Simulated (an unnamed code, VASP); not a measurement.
**Cross-check of AlN between VASP and the unnamed code**

Wanted: the spread between two codes on one cell, functional and k mesh. The cell is taken from a series of runs on this material, whose earlier steps may have relaxed, scaled, displaced or heated it; both programs get it as it stands.

Program: the unnamed code. Level of theory: plane waves, with VASP 6.6.1 beside it; PBEsol. Results are calculated unless marked as measured.

### Step 1. Set-up

It takes space group P6_3mc (No. 186, hexagonal). The conventional cell has a = 3.114 Å, b = 3.114 Å, c = 4.984 Å, α = 90.00°, β = 90.00°, γ = 120.00°. Nearest to Al lie 4 N at 1.89 to 1.90 Å. Nearest to N lie 4 Al at 1.89 to 1.90 Å. Farther neighbours and most contacts between anions are not listed.

As a file:

```
Al N
1.0
     3.11379    0.00000    0.00000
    -1.55689    2.69662    0.00000
     0.00000    0.00000    4.98352
Al N
2 2
Direct
  0.66667 0.33333 0.49901
  0.33333 0.66667 0.99901
  0.66667 0.33333 0.88099
  0.33333 0.66667 0.38099
```

### Step 2. The unnamed code: dielectric response, PBEsol

The unnamed code runs on its default PAW (the set named soft_2) files.

The response to a field tests empty states and converges slowly with the mesh.

input.yaml reads:

```yaml
crystal:
  lattice:
    - [3.1137877247, 0.0, 0.0]
    - [-1.5568938623, 2.6966192715, 0.0]
    - [0.0, 0.0, 4.983517901]
  atoms:
    - { symbol: Al, position: [0.6666666667, 0.3333333333, 0.499006731] }
    - { symbol: Al, position: [0.3333333333, 0.6666666667, -0.000993269] }
    - { symbol: "N", position: [0.6666666667, 0.3333333333, 0.880993269] }
    - { symbol: "N", position: [0.3333333333, 0.6666666667, 0.380993269] }
kpoints:
  mp_grid: { grid: [8, 8, 5] }
scf:
  occupations: { method: fixed }
hamiltonian:
  xc: pbesol
  pseudopotentials: { kind: paw }
dielectric: {}
```

Launch:

```console
$ dft run input.yaml --threads 4 --pin off --max-ram 8192MiB --backend cpu --events-out ev --progress --plain --runs-dir out
```

Numbers of over 12 decimals in the logs are rounded to 6 here.

The log of the run:

```text
Engine: dft, aarch64-unknown-linux-gnu
Pseudopotentials: kind: paw
Pseudopotential: Al, paw, valence charge 3, recommended cutoff 420 eV (normal), Al.paw
Pseudopotential: N, paw, valence charge 5, recommended cutoff 420 eV (normal), N.paw
Functional definition: PBEsol
  exchange = pbesol_x
  correlation = pbesol_c
Crystal: 4 atoms, lattice volume = 41.845 Å³
Basis set: ecut = 420 eV, 809 PW (Γ), exchange–correlation on 48×48×72 points (8 copies of the dense FFT grid, shifted against one another)
Bands: 12, of which v1, the nominal top of the filled ones, is band 8 counted from 1 (7 counted from 0)
Symmetry: 12 space group operations
k-points: 93 of 320 (irreducible under 2 space group operations, time reversal used)
Non-local potential: Al, projectors of the file, l = 0: 2, l = 1: 2, l = 2: 1
Non-local potential: N, projectors of the file, l = 0: 2, l = 1: 2, l = 2: 1
PAW form: soft (Blöchl's): semilocal exchange-correlation on the pseudo side does not see the compensation charge
PAW frozen core: Al, regenerated for the run's functional, and the local potential with it (the file was generated under x = pbe(κ = 0.804, μ = 0.219515), c = pbe(β = 0.066725))
PAW frozen core: N, regenerated for the run's functional, and the local potential with it (the file was generated under x = pbe(κ = 0.804, μ = 0.219515), c = pbe(β = 0.066725))
PAW one-centre angular grid: Al, 110 points (default); XC on 64 Gauss nodes
PAW one-centre angular grid: N, 110 points (default); XC on 64 Gauss nodes
Initial density: superposition of atomic densities (neutral atoms: chi_scale 0, normalization atom), corrected by the library's trained network
Initial wavefunctions: pseudopotential atomic-orbital guess
Functional: x = pbesol(κ = 0.804, μ = 0.123457), c = pbesol(β = 0.046)
SCF iter   1: F=—  HF=-1811.930299 eV  |F-HF|=—  |Δ(HF+E_count)|=         —  Δρ=1.04e-2  dr2=4.79e-2  ethr=1.77e-3  ⟨swp⟩=4.9  Hψ=6185  notcnv=0  defer=166
preconditioner: auto → none  [insulator: Δε(μ)=4.015 eV  Ē_g=12.944 eV  n_scr=2 (ndim 8)  ℏωp=23.0 eV  f_vac=0.000  ε∞_Penn≈4.1]
SCF iter   2: F=—  HF=-1811.918426 eV  |F-HF|=—  |Δ(HF+E_count)|=   1.19e-2  Δρ=4.39e-3  dr2=6.18e-3  ethr=2.99e-4  ⟨swp⟩=2.6  Hψ=2669  notcnv=0  defer=186
SCF iter   3: F=—  HF=-1811.916505 eV  |F-HF|=—  |Δ(HF+E_count)|=   1.92e-3  Δρ=6.23e-4  dr2=8.66e-5  ethr=3.86e-5  ⟨swp⟩=2.0  Hψ=1869  notcnv=0  defer=186
SCF iter   4: F=—  HF=-1811.916512 eV  |F-HF|=—  |Δ(HF+E_count)|=   6.35e-6  Δρ=6.28e-5  dr2=6.04e-7  ethr=5.41e-7  ⟨swp⟩=2.1  Hψ=1808  notcnv=0  defer=67
SCF iter   5: F=—  HF=-1811.916512 eV  |F-HF|=—  |Δ(HF+E_count)|=   8.22e-7  Δρ=8.19e-6  dr2=1.12e-8  ethr=3.77e-9  ⟨swp⟩=2.1  Hψ=1850  notcnv=0  defer=5
SCF iter   6: F=-1811.916512 eV  HF=-1811.916512 eV  |F-HF|=3.41e-11  |Δ(HF+E_count)|=   5.53e-9  Δρ=7.31e-7  dr2=9.28e-11  ethr=1.00e-12  ⟨swp⟩=2.7  Hψ=5557  notcnv=0
SCF 1 converged in 6 iterations: F = -1811.916512 eV  dr2 = 9.28e-11
  greatest PAW one-centre occupation: 0.785 electrons in one spin orbital (limit 2), on the N atom at site 3 (counted from 0), in its partial waves of l = 0
NSCF: frozen V_eff on 5 k-points
DFPT response loops at Γ: preconditioner auto → none (the input reference at scf.mixing.eps_inf says where Resta's filter doesn't serve); β = 0.50; Broyden in place of MSR1
── the response to a field inside a basis, on 8×8×6 k-points: an SCF that follows is theirs, and a resumed run solves both again ──
Bands: 9, of which v1, the nominal top of the filled ones, is band 8 counted from 1 (7 counted from 0)
k-points: 60 of 384 (irreducible under 4 space group operations, time reversal used)
Initial density: handed on by an earlier stage of this run
Initial wavefunctions: pseudopotential atomic-orbital guess (no wavefunctions were taken with the density)
Eigensolver: Dense (60 Hₖ)
SCF iter   1: F=—  HF=-1811.918956 eV  |F-HF|=—  |Δ(HF+E_count)|=         —  Δρ=3.75e-4  dr2=8.87e-6  ethr=1.00e-1
preconditioner: auto → none  [insulator: Δε(μ)=4.584 eV  Ē_g=11.077 eV  n_scr=2 (ndim 8)  ℏωp=23.0 eV  f_vac=0.000  ε∞_Penn≈5.3]
SCF iter   2: F=—  HF=-1811.918962 eV  |F-HF|=—  |Δ(HF+E_count)|=   5.83e-6  Δρ=1.76e-4  dr2=2.41e-6  ethr=5.54e-8
SCF iter   3: F=—  HF=-1811.918964 eV  |F-HF|=—  |Δ(HF+E_count)|=   2.37e-6  Δρ=6.71e-5  dr2=7.33e-7  ethr=1.51e-8
SCF iter   4: F=-1811.918964 eV  HF=-1811.918964 eV  |F-HF|=2.48e-9  |Δ(HF+E_count)|=   3.94e-8  Δρ=5.40e-6  dr2=3.53e-9  ethr=4.58e-9
SCF 1 converged in 4 iterations: F = -1811.918964 eV  dr2 = 3.53e-9
DFPT response loops at Γ: mixed as the last ones told, above
SCF converged after 6 iterations
Free energy (F): -1811.916512 eV
Harris-Foulkes:  -1811.916512 eV  (|F-HF|=3.41e-11)
Internal energy: -1811.916512 eV  (E = F + TS)
E sigma→0 (E₀):  -1811.916512 eV
Fermi energy:    7.041052 eV
--- Per-component energies (eV) ---
  E_band       = 28.524177
  E_kinetic    = 317.500993
  E_local      = -446.172824  (includes V_loc(G=0)·N_el)
  E_nonlocal   = 111.266830
  E_hartree    = 153.723045
  E_xc         = -201.379554
  E_vxc        = -214.927653  (∫ρ·V_xc dr)
  E_paw        = -1155.479110  (= ΣΔE_a)
  E_vpaw       = -46.589363  (= ΣTr[D̂ρ^β])
  E_aug_tail   = 0.000188  (compensation charges beyond the density's cutoff)
  E_ewald      = -591.470556
  E_core_change = 0.094476  (= ΣΔE_core)
  E_smearing   = -0.000000  (= −TS)
  E_closure    = -0.000000  (closes the sum)
  Σ components = -1811.916512   (vs F -1811.916512, Δ=0.00e0)
--- Band table (eV; the first three rows and the last of 93) ---
  k-point 0: bands = [... 4 lower, 6.1627, 6.8170, 6.8170, 7.0411, 11.1356, 13.5807, 17.5265, 18.0550]
  k-point 1: bands = [... 4 lower, 6.2219, 6.2219, 6.7509, 6.7509, 11.8150, 13.6709, 17.2874, 18.0193]
  k-point 2: bands = [... 4 lower, 6.3800, 6.3800, 6.5820, 6.5820, 12.9544, 13.6507, 17.0562, 17.6652]
  k-point 92: bands = [... 4 lower, 3.8360, 4.2960, 5.6502, 6.2696, 13.4171, 13.7258, 15.7329, 16.1298]
--- Dielectric response (ions clamped): 3 representative field directions + reference, inside a basis on a mesh of 384 k-points (Σ response iterations 15) ---
  ε∞ (high-frequency dielectric tensor):
        4.495008    -0.000000    -0.000000
       -0.000000     4.495008     0.000000
       -0.000000     0.000000     4.726744
  Born effective charges Z* (e; rows j = field, columns β = displacement):
    site 0:
         2.52688   -0.00000   -0.00000
        -0.00000    2.52688    0.00000
        -0.00000    0.00000    2.69005
    site 1:
         2.52688   -0.00000   -0.00000
        -0.00000    2.52688    0.00000
        -0.00000    0.00000    2.69005
    site 2:
        -2.52688    0.00000    0.00000
         0.00000   -2.52688   -0.00000
         0.00000   -0.00000   -2.69005
    site 3:
        -2.52688    0.00000    0.00000
         0.00000   -2.52688   -0.00000
         0.00000   -0.00000   -2.69005
  Z* charge neutrality: 2.277e-3 e pre-enforcement
  solved inside a basis spanned on kpoints, on 8×8×6 k-points, its susceptibility summed on 12×12×6: ε∞ is read to err by 1.6e-2, Z* by 1.3e-2 e (field_mesh: kpoints solves on kpoints); Z* is corrected for what the basis lacks
```

The job ended after 9.8 s (4 threads of Arm Neoverse V2, shared host; peak memory 0.47 GiB).

(Continued in part 2 of 2.)

[Lines on the potential files, build, host, timing and source positions are cut from VASP's logs without a mark.]

[Logs are printed without paths, hosts, clocks, repeated set-up lines and the standing remarks that a program may print on its own settings, such as how far it seeks lower states.]

[Hosts, paths, dates, database ids (printed as entryN), source tags and the programs' standing remarks are cut or masked in the printed files.]

[VASP runs that did not converge can be left out without a line of their own.]
